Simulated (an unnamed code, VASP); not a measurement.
# Al2O3 (amorphous Al2O3) in two plane-wave programs

Aim: how closely do two programs agree when they are given the same cell, functional and k mesh? Of the first pair: The structure shown is the start of the unnamed-code relaxation below; VASP solves that cell, so the two are compared at the walk's first step.

Program: the unnamed code. Level of theory: plane waves, with VASP 6.6.1 beside it; r2SCAN. Results are calculated unless marked as measured.

## Step 1: The starting structure

The cell holds 155 atoms: 62 Al and 93 O. Cell: a = 12.220 Å, b = 12.163 Å, c = 12.163 Å, α = 88.7°, β = 91.9°, γ = 90.1°. As first built, before any earlier steps moved the atoms or strained the cell (in the runner's words): 155 atoms (62 Al, 93 O) placed at random at 2.85 g/cm^3, melted at 5000 K for 10 ps at fixed volume with the Morse and Coulomb pair potential with partial charges (Pedone, Malavasi, Menziani, Cormack and Segre, J. Phys. Chem. B 110, 11780 (2006)). Quenched from 5000 K to 300 K at 20 K/ps and fixed volume, held 5 ps, then minimised at fixed cell.

## Step 2: unnamed code: relaxation, r2SCAN

The unnamed code runs on its PAW soft_1 files.

The two programs are compared at the cell with which this relaxation starts, whose forces are those of its first step.

Input file input.yaml:

```yaml
crystal:
  lattice:
    - [12.2178, -0.00904, -0.20486]
    - [-0.00904, 12.1623, 0.1421]
    - [-0.20486, 0.1421, 12.16024]
  atoms:
    - { symbol: Al, position: [0.91098, 0.0052, 0.35517] }
    - { symbol: Al, position: [0.41436, 0.77625, 0.90817] }
    - { symbol: Al, position: [0.01801, 0.53359, 0.23929] }
    - { symbol: Al, position: [0.87144, 0.35319, 0.64751] }
    - { symbol: Al, position: [0.2394, 0.62568, 0.0212] }
    - { symbol: Al, position: [0.06314, 0.32749, 0.38465] }
    - { symbol: Al, position: [0.93653, 0.18528, 0.17969] }
    - { symbol: Al, position: [0.88156, 0.82896, 0.56906] }
    - { symbol: Al, position: [0.73554, 0.6003, 0.96458] }
    - { symbol: Al, position: [0.84229, 0.60185, 0.76541] }
    - { symbol: Al, position: [0.51648, 0.05534, 0.71918] }
    - { symbol: Al, position: [0.99007, 0.58513, 0.98415] }
    - { symbol: Al, position: [0.80894, 0.61675, 0.19353] }
    - { symbol: Al, position: [0.08685, 0.24259, 0.6459] }
    - { symbol: Al, position: [0.36305, 0.55605, 0.37936] }
    - { symbol: Al, position: [0.13761, 0.09741, 0.22348] }
    - { symbol: Al, position: [0.07103, 0.4667, 0.78205] }
    - { symbol: Al, position: [0.32695, 0.21635, 0.6671] }
    - { symbol: Al, position: [0.90639, 0.09662, 0.9324] }
    - { symbol: Al, position: [0.30073, 0.9932, 0.57489] }
    - { symbol: Al, position: [0.64386, 0.42741, 0.17118] }
    - { symbol: Al, position: [0.87387, 0.51017, 0.44756] }
    - { symbol: Al, position: [0.77037, 0.01635, 0.15035] }
    - { symbol: Al, position: [0.51645, 0.33464, 0.65235] }
    - { symbol: Al, position: [0.4068, 0.74633, 0.20478] }
    - { symbol: Al, position: [0.67764, 0.19761, 0.24541] }
    - { symbol: Al, position: [0.13385, 0.85154, 0.70287] }
    - { symbol: Al, position: [0.52708, 0.97461, 0.22371] }
    - { symbol: Al, position: [0.23907, 0.37376, 0.207] }
    - { symbol: Al, position: [0.2726, 0.6185, 0.7815] }
[... 119 atom lines left out ...]
    - { symbol: O, position: [0.20961, 0.04312, 0.1106] }
    - { symbol: O, position: [0.4417, 0.78201, 0.76944] }
    - { symbol: O, position: [0.41483, 0.35169, 0.89487] }
    - { symbol: O, position: [0.87784, 0.07893, 0.07372] }
    - { symbol: O, position: [0.82943, 0.95593, 0.62879] }
    - { symbol: O, position: [0.66546, 0.07251, 0.74999] }
kpoints:
  mp_grid: { grid: [1, 1, 1] }
hamiltonian:
  xc: r2scan
  pseudopotentials: { kind: paw, paw: { folder: soft_1 } }
scf:
  occupations: { method: fermi_dirac, width: 0.025 }
output:
  forces: true
  eigenvalues: true
  stress: true
relax:
  f_tol: 0.05
  max_steps: 70
```

Command:

```bash
$ dft run input.yaml --threads 4 --pin off --max-ram 8192MiB --backend cpu --events-out ev --progress --plain --runs-dir out
```

Numbers of over 12 decimals in the logs are rounded to 6 here.

Log:

```text
Warning: output.stress: scf.convergence.dr2_threshold = 1e-7 eV (the SCF's general default) is looser than the 1.08e-8 eV advised for a printed stress (1e-10 eV for each atom of the cell: 155, of which 108 are counted). What an SCF threshold leaves in a stress goes as its square root, and in the free energy as the threshold itself, and one threshold admits the most on a small cell: [figures from the program's tests c [...]
Engine: dft, aarch64-unknown-linux-gnu
Pseudopotentials: kind: paw
Pseudopotential: Al, paw, valence charge 3, recommended cutoff 500 eV (meta_gga), soft_1/Al.paw
Pseudopotential: O, paw, valence charge 6, recommended cutoff 500 eV (meta_gga), soft_1/O.paw
Functional definition: r2SCAN
  parameter k0 = 0.174
  parameter k1 = 0.065
  parameter a1 = 4.9479
  exchange = r2scan_x(k0 = k0, k1 = k1, a1 = a1)
  correlation = r2scan_c
Crystal: 155 atoms, lattice volume = 1806.212 Å³
Basis set: ecut = 500 eV, 45855 PW (Γ), exchange–correlation on 360×360×360 points (64 copies of the dense FFT grid, shifted against one another)
Bands: 527, of which v1, the nominal top of the filled ones, is band 372 counted from 1 (371 counted from 0)
Symmetry: 1 space group operations
Space group: P1 (ITA 1), of the structure as read, at distance tolerance 1.2e-4 Å
k-points: 1
Non-local potential: Al, projectors of the file, l = 0: 2, l = 1: 2, l = 2: 1
Non-local potential: O, projectors of the file, l = 0: 2, l = 1: 2, l = 2: 1
PAW form: soft (Blöchl's): semilocal exchange-correlation on the pseudo side does not see the compensation charge
PAW frozen core: Al, regenerated for the run's functional (the file was generated under x = pbe(κ = 0.804, μ = 0.219515), c = pbe(β = 0.066725))
PAW frozen core: O, regenerated for the run's functional (the file was generated under x = pbe(κ = 0.804, μ = 0.219515), c = pbe(β = 0.066725))
PAW one-centre angular grid: Al, 302 points (default); XC on 160 Gauss nodes
PAW one-centre angular grid: O, 302 points (default); XC on 160 Gauss nodes
Initial density: superposition of atomic densities (chi_scale 0.1, normalization cell, long waves kept (reshape's long-wave potential 0.07 eV rms))
Initial wavefunctions: pseudopotential atomic-orbital guess
Functional: x = r2scan, c = r2scan; τ floored in thin density (d = 2e-4 eV/Å³)
SCF iter   1: F=—  HF=-86686.853133 eV  |F-HF|=—  |Δ(HF+E_count)|=         —  Δρ=1.23e-1  dr2=2.92e2  dr2_τ=2.86e1  ethr=3.10e-3  ⟨swp⟩=6.0  Hψ=2050  notcnv=0  defer=124
preconditioner: auto → Resta (q_TF=auto, 2.353 Å⁻¹)  ε∞=2.8  [insulator: Δε(μ)=5.945 eV  Ē_g=17.866 eV  σ=0.025 eV  W_gap=1.00  n_scr=406 (ndim 8)  ℏωp=23.8 eV  f_vac=0.030  D(μ)=0.00/eV (n_scr^D=0)  ε∞_Penn≈2.8]
SCF iter   2: F=—  HF=-86621.735039 eV  |F-HF|=—  |Δ(HF+E_count)|=    6.51e1  Δρ=4.45e-2  dr2=2.08e1  dr2_τ=6.21e0  ethr=3.10e-3  ⟨swp⟩=4.0  Hψ=1220  notcnv=0  defer=149
SCF iter   3: F=—  HF=-86627.694597 eV  |F-HF|=—  |Δ(HF+E_count)|=    5.96e0  Δρ=2.21e-2  dr2=6.32e0  dr2_τ=4.09e-1  ethr=2.79e-3  ⟨swp⟩=2.0  Hψ=613  notcnv=0  defer=149
SCF iter   4: F=—  HF=-86627.866130 eV  |F-HF|=—  |Δ(HF+E_count)|=   1.72e-1  Δρ=4.33e-3  dr2=2.58e-1  dr2_τ=3.52e-2  ethr=8.50e-4  ⟨swp⟩=3.0  Hψ=672  notcnv=0  defer=149
SCF iter   5: F=—  HF=-86627.837955 eV  |F-HF|=—  |Δ(HF+E_count)|=   2.82e-2  Δρ=1.43e-3  dr2=3.38e-2  dr2_τ=3.16e-3  ethr=3.47e-5  ⟨swp⟩=2.0  Hψ=906  notcnv=0  defer=149
SCF iter   6: F=—  HF=-86627.851269 eV  |F-HF|=—  |Δ(HF+E_count)|=   1.33e-2  Δρ=4.01e-4  dr2=4.10e-3  dr2_τ=2.58e-4  ethr=4.54e-6  ⟨swp⟩=2.0  Hψ=673  notcnv=0  defer=149
SCF iter   7: F=—  HF=-86627.853846 eV  |F-HF|=—  |Δ(HF+E_count)|=   2.58e-3  Δρ=2.53e-4  dr2=9.96e-4  dr2_τ=9.76e-5  ethr=5.51e-7  ⟨swp⟩=2.0  Hψ=753  notcnv=0  defer=149
SCF iter   8: F=—  HF=-86627.854098 eV  |F-HF|=—  |Δ(HF+E_count)|=   2.53e-4  Δρ=5.71e-5  dr2=8.15e-5  dr2_τ=5.46e-6  ethr=1.34e-7  ⟨swp⟩=2.0  Hψ=746  notcnv=0  defer=149
[...]
- { symbol: Al, position: [0.550093, 0.234611, 0.420329] }
    - { symbol: Al, position: [0.253490, 0.205895, 0.423781] }
    - { symbol: Al, position: [0.130883, 0.092429, 0.801411] }
    - { symbol: Al, position: [0.107897, 0.842711, 0.467331] }
    - { symbol: Al, position: [0.170299, 0.156914, 0.00768731] }
    - { symbol: Al, position: [0.049708, 0.349039, 0.043093] }
    - { symbol: Al, position: [0.273230, 0.479014, 0.599806] }
    - { symbol: Al, position: [0.325586, 0.960614, 0.081205] }
    - { symbol: Al, position: [0.309371, 0.960770, 0.333807] }
    - { symbol: Al, position: [0.214897, 0.738488, 0.270011] }
    - { symbol: Al, position: [0.060042, 0.649996, 0.636794] }
    - { symbol: Al, position: [0.528773, 0.975803, 0.479612] }
    - { symbol: Al, position: [0.488927, 0.587234, 0.619963] }
    - { symbol: Al, position: [0.716237, 0.677754, 0.556697] }
    - { symbol: O, position: [0.551119, 0.935906, 0.624519] }
    - { symbol: O, position: [0.354981, 0.583412, 0.667949] }
    - { symbol: O, position: [0.725614, 0.548661, 0.491452] }
    - { symbol: O, position: [0.328928, 0.879388, 0.208593] }
    - { symbol: O, position: [0.872285, 0.364540, 0.499066] }
    - { symbol: O, position: [0.185691, 0.860079, 0.346539] }
    - { symbol: O, position: [0.482276, 0.552289, 0.473707] }
    - { symbol: O, position: [0.564580, 0.349776, 0.510148] }
    - { symbol: O, position: [0.704263, 0.247780, 0.382544] }
    - { symbol: O, position: [0.200042, 0.213835, 0.731948] }
    - { symbol: O, position: [0.018641, 0.448359, 0.931699] }
    - { symbol: O, position: [0.556212, 0.111562, 0.492934] }
    - { symbol: O, position: [0.530782, 0.828788, 0.193501] }
    - { symbol: O, position: [0.597471, 0.913289, 0.369362] }
    - { symbol: O, position: [0.861611, 0.997698, 0.843925] }
    - { symbol: O, position: [0.616927, 0.470665, 0.300167] }
    - { symbol: O, position: [0.187577, 0.298112, 0.323201] }
    - { symbol: O, position: [0.811392, 0.927751, 0.274650] }
    - { symbol: O, position: [0.890084, 0.108153, 0.465153] }
    - { symbol: O, position: [0.115337, 0.264848, 0.506800] }
    - { symbol: O, position: [0.347336, 0.473562, 0.261081] }
    - { symbol: O, position: [0.048768, 0.465577, 0.375360] }
    - { symbol: O, position: [0.280931, 0.135252, 0.550109] }
    - { symbol: O, position: [0.422178, 0.049581, 0.285057] }
[...]
- { symbol: O, position: [0.327360, 0.661612, 0.910362] }
    - { symbol: O, position: [0.108774, 0.652201, 0.984921] }
    - { symbol: O, position: [0.210830, 0.044741, 0.108371] }
    - { symbol: O, position: [0.442379, 0.785350, 0.770724] }
    - { symbol: O, position: [0.413632, 0.353215, 0.900375] }
    - { symbol: O, position: [0.878358, 0.076737, 0.073042] }
    - { symbol: O, position: [0.830241, 0.955697, 0.629961] }
    - { symbol: O, position: [0.663379, 0.073943, 0.747833] }
```

Run time: 6.4 min. Hardware: 4 threads of Arm Neoverse V2, shared host; peak memory 5.1 GiB.

## Step 3: VASP: single point, r2SCAN, start cell, pair 1

The same cell, functional, mesh and smearing now go to VASP, with its own data sets.

Lines of VASP's logs that name or quote its potential files are left out.

Input file INCAR:

```
SYSTEM = Al2O3
PREC = Accurate
ENCUT = 580
EDIFF = 1E-06
NELM = 120
ISMEAR = -1
SIGMA = 0.025
LREAL = Auto
ALGO = Normal
METAGGA = R2SCAN
LASPH = .TRUE.
NBANDS = 480
LORBIT = 11
LWAVE = .FALSE.
LCHARG = .FALSE.
ISIF = 2
GGA_COMPAT = .FALSE.
EFERMI = MIDGAP
LMIXTAU = .TRUE.
```

Input file POSCAR:

```
Al2O3
1.0
   12.2178000000     -0.0090400000     -0.2048600000
   -0.0090400000     12.1623000000      0.1421000000
   -0.2048600000      0.1421000000     12.1602400000
Al O
62 93
Direct
    0.9109829671      0.0052017506      0.3551726612
    0.4143598088      0.7762507648      0.9081712628
    0.0180102235      0.5335881538      0.2392935253
    0.8714368378      0.3531870709      0.6475065186
    0.2393966032      0.6256835635      0.0212029659
    0.0631422408      0.3274884252      0.3846469489
    0.9365258447      0.1852801503      0.1796862870
    0.8815638973      0.8289637624      0.5690596098
    0.7355358401      0.6002962389      0.9645763387
    0.8422909131      0.6018475138      0.7654067012
    0.5164785950      0.0553409319      0.7191833269
    0.9900720406      0.5851280414      0.9841482951
    0.8089363147      0.6167511152      0.1935305849
    0.0868497167      0.2425941223      0.6459016770
    0.3630474852      0.5560523482      0.3793559066
    0.1376076138      0.0974065528      0.2234782228
    0.0710299732      0.4666973021      0.7820514656
    0.3269507280      0.2163538366      0.6671032188
    0.9063895024      0.0966181715      0.9324037611
    0.3007292688      0.9932025225      0.5748877752
    0.6438582495      0.4274106117      0.1711780157
    0.8738724547      0.5101667982      0.4475591608
    0.7703718001      0.0163537651      0.1503501984
    0.5164486080      0.3346381511      0.6523512349
    0.4067997683      0.7463290758      0.2047807970
    0.6776392643      0.1976067961      0.2454097332
    0.1338529627      0.8515438390      0.7028740172
    0.5270785243      0.9746080417      0.2237114978
    0.2390679745      0.3737571458      0.2069995802
    0.2726014365      0.6185024901      0.7815023327
[... 119 atom lines left out ...]
    0.2096078820      0.0431233166      0.1105991697
    0.4416995411      0.7820112712      0.7694389886
    0.4148293395      0.3516924720      0.8948677360
    0.8778434113      0.0789291899      0.0737172263
    0.8294337990      0.9559332139      0.6287934859
    0.6654633259      0.0725062377      0.7499871450
```

Input file KPOINTS:

```
Automatic mesh
0
Gamma
1 1 1
0 0 0
```

The projector-augmented-wave data sets are Al and O (PBE family, release 64).

Command:

```bash
$ export OMP_NUM_THREADS=3
$ mpirun -np 1 vasp_gam
```

Log:

```text
[banner, memory and clock lines left out]
running    1 mpi-ranks, on    1 nodes
[...]
Offloading initialized ...    1 GPUs detected
[...]
|                                                                             |
|               ----> ADVICE to this user running VASP <----                  |
|                                                                             |
|     You enforced a specific xc type in the INCAR file but a different       |
|     [... a line on the potential file left out ...]
|     I HOPE YOU KNOW WHAT YOU ARE DOING!                                     |
|                                                                             |

 LDA part: xc-table for (None), standard interpolation
 POSCAR, INCAR and KPOINTS ok, starting setup
[...]
entering main loop
       N       E                     dE             d eps       ncg     rms          rms(c)
DAV:   1     0.647678487221E+04    0.64768E+04   -0.47091E+05   968   0.170E+03
DAV:   2    -0.120224768789E+04   -0.76790E+04   -0.74115E+04  1200   0.385E+02
DAV:   3    -0.183425573486E+04   -0.63201E+03   -0.62752E+03  1128   0.115E+02
DAV:   4    -0.184668502475E+04   -0.12429E+02   -0.12377E+02  1136   0.176E+01
[...]
DAV:  20    -0.146480341656E+04   -0.27678E-05   -0.29277E-06   904   0.495E-03    0.260E-03
DAV:  21    -0.146480341763E+04   -0.10793E-05   -0.16662E-06   752   0.299E-03    0.184E-03
DAV:  22    -0.146480341783E+04   -0.19213E-06   -0.40617E-07   728   0.119E-03
   1 F= -.14648034E+04 E0= -.14648034E+04  d E =0.000000E+00
```

OUTCAR, selected parts (step 3):

```text
  FREE ENERGIE OF THE ION-ELECTRON SYSTEM (eV)
  ---------------------------------------------------
  free  energy   TOTEN  =     -1464.8034178266 eV

  energy  without entropy=    -1464.8034178266  energy(sigma->0) =    -1464.80341783

[... 1 further part left out ...]
```

The run ends at a pressure of -5.52 GPa, with forces up to 0.39 eV/Å.

## Step 4: Side by side

Known differences besides the potentials themselves: VASP keeps PBE cores, the unnamed code makes them for the functional; the cutoff is 500 eV in the unnamed code and 580 eV in VASP (PREC = Accurate, projectors in real space). Total energies have different zeros and are not compared.

Forces on 10 of the 155 atoms, those with the largest forces and the largest differences (eV/Å; atoms numbered as in POSCAR):

| atom | unnamed code x, y, z | VASP x, y, z |
| --- | --- | --- |
| Al5 | -0.089, 0.102, -0.041 | -0.029, 0.101, -0.042 |
| Al12 | 0.063, 0.025, -0.037 | 0.016, 0.028, -0.028 |
| Al60 | 0.026, 0.198, 0.038 | 0.010, 0.154, 0.061 |
| O72 | -0.095, -0.123, -0.262 | -0.089, -0.148, -0.265 |
| O99 | -0.071, -0.135, -0.261 | -0.075, -0.147, -0.280 |
| O114 | -0.308, -0.083, -0.124 | -0.324, -0.098, -0.126 |
| O126 | 0.231, -0.250, 0.186 | 0.229, -0.252, 0.181 |
| O138 | 0.004, 0.104, 0.344 | 0.001, 0.095, 0.335 |
| O149 | 0.060, -0.334, 0.163 | 0.052, -0.328, 0.156 |
| O151 | 0.263, 0.060, 0.195 | 0.260, 0.062, 0.203 |

The forces differ by 12 meV/Å r.m.s., which is 12.6 % of the r.m.s. force of 0.093 eV/Å (both taken over all components).

## Step 5: unnamed code: relaxation, r2SCAN

This run makes the geometry at which the two programs are then compared.

The structure compared here is the end of the unnamed-code relaxation.

This is the run of step 2 again, met here at its other cell.

## Step 6: VASP: single point, r2SCAN, relaxed atoms in a fixed cell, pair 2

The same cell, functional, mesh and smearing now go to VASP, with its own data sets.

INCAR, as its differences from that of step 3:

```diff
@@ -2,3 +2,3 @@
 PREC = Accurate
-ENCUT = 580
+ENCUT = 660
 EDIFF = 1E-06
```

Input file POSCAR:

```
Al2O3
1.0
   12.2178000000     -0.0090400000     -0.2048600000
   -0.0090400000     12.1623000000      0.1421000000
   -0.2048600000      0.1421000000     12.1602400000
Al O
62 93
Direct
    0.9149200000      0.0033300000      0.3583500000
    0.4112500000      0.7788700000      0.9073000000
    0.0206900000      0.5318900000      0.2397500000
    0.8726900000      0.3523000000      0.6481400000
    0.2399300000      0.6269700000      0.0214700000
    0.0643700000      0.3262000000      0.3838600000
    0.9368500000      0.1849500000      0.1788800000
    0.8826500000      0.8291900000      0.5710000000
    0.7378500000      0.6036900000      0.9653000000
    0.8434000000      0.5989000000      0.7667300000
    0.5144400000      0.0569100000      0.7186600000
    0.9898500000      0.5822100000      0.9870100000
    0.8094600000      0.6140700000      0.1975500000
    0.0864900000      0.2426100000      0.6439400000
    0.3630300000      0.5572900000      0.3805000000
    0.1370100000      0.0954600000      0.2213300000
    0.0719100000      0.4660200000      0.7832500000
    0.3258800000      0.2173800000      0.6625700000
    0.9041400000      0.0975500000      0.9323400000
    0.3007300000      0.9931900000      0.5740200000
    0.6444600000      0.4299800000      0.1707400000
    0.8710000000      0.5099100000      0.4504100000
    0.7716800000      0.0200600000      0.1540700000
    0.5183800000      0.3338300000      0.6503400000
    0.4070200000      0.7472100000      0.2044600000
    0.6777200000      0.1992500000      0.2438200000
    0.1344700000      0.8499800000      0.7009000000
    0.5277000000      0.9748700000      0.2222700000
    0.2408000000      0.3731900000      0.2105600000
    0.2703200000      0.6167900000      0.7813000000
[... 119 atom lines left out ...]
    0.2108300000      0.0447400000      0.1083700000
    0.4423800000      0.7853500000      0.7707200000
    0.4136300000      0.3532100000      0.9003800000
    0.8783600000      0.0767400000      0.0730400000
    0.8302400000      0.9557000000      0.6299600000
    0.6633800000      0.0739400000      0.7478300000
```

KPOINTS is that of step 3.

Log:

```text
[banner, memory and clock lines left out]
running    1 mpi-ranks, on    1 nodes
[...]
Offloading initialized ...    1 GPUs detected
[...]
[... a notice as in an earlier step ...]

 LDA part: xc-table for (None), standard interpolation
 POSCAR, INCAR and KPOINTS ok, starting setup
[...]
entering main loop
       N       E                     dE             d eps       ncg     rms          rms(c)
DAV:   1     0.695193815804E+04    0.69519E+04   -0.50549E+05   968   0.189E+03
DAV:   2    -0.116138869223E+04   -0.81133E+04   -0.78423E+04  1200   0.402E+02
DAV:   3    -0.183579324706E+04   -0.67440E+03   -0.66964E+03  1128   0.120E+02
DAV:   4    -0.184926915411E+04   -0.13476E+02   -0.13421E+02  1128   0.184E+01
[...]
DAV:  20    -0.146547194044E+04   -0.27124E-05   -0.33157E-06   936   0.528E-03    0.266E-03
DAV:  21    -0.146547194146E+04   -0.10241E-05   -0.18137E-06   752   0.309E-03    0.191E-03
DAV:  22    -0.146547194167E+04   -0.21131E-06   -0.40994E-07   728   0.119E-03
   1 F= -.14654719E+04 E0= -.14654719E+04  d E =0.000000E+00
```

Parts of OUTCAR (step 6):

```text
  FREE ENERGIE OF THE ION-ELECTRON SYSTEM (eV)
  ---------------------------------------------------
  free  energy   TOTEN  =     -1465.4719416747 eV

  energy  without entropy=    -1465.4719416747  energy(sigma->0) =    -1465.47194167

[... 1 part as in an earlier step ...]
```

The run ends at a pressure of -3.70 GPa, with forces up to 0.070 eV/Å.

## Step 7: Side by side

What differs besides the data sets and the points named for the pairs above, as far as they apply: the cutoff is 500 eV in the unnamed code and 660 eV in VASP (PREC = Accurate, projectors in real space). Total energies have different zeros and are not compared.

Both answers:

| quantity | unnamed code | VASP | difference |
| --- | --- | --- | --- |
| pressure (GPa) | -3.26 | -3.70 | +0.45 |
| gap on the k mesh (eV) | 3.826 | 3.824 | +0.002 |

The largest component of a force difference here is 58 meV/Å. A gap on the mesh is an upper bound, since the band edges may lie between its points.

## Step 8: Summary of results

```json
{
  "r.m.s. force difference (single point, r2SCAN, start cell, pair 1)": "12 meV/Å",
  "r.m.s. force difference (single point, r2SCAN, relaxed atoms in a fixed cell, pair 2)": "12 meV/Å"
}
```

In words: The r.m.s. force difference is 12 meV/Å (single point, r2SCAN, relaxed atoms in a fixed cell, pair 2), at about the 12 meV/Å picked in this series as the mark of a large difference. What causes the difference of the single point, r2SCAN, relaxed atoms in a fixed cell, pair 2 pair stays open here. How closely two codes agree says nothing of how well the functional describes the real material.

[Lines on the potential files, build, host, timing and source positions are cut from VASP's logs without a mark.]

[Logs are printed without paths, hosts, clocks, repeated set-up lines and the standing remarks that a program may print on its own settings, such as how far it seeks lower states.]

[Hosts, paths, dates, database ids (printed as entryN), source tags and the programs' standing remarks are cut or masked in the printed files.]

[VASP runs that did not converge can be left out without a line of their own.]
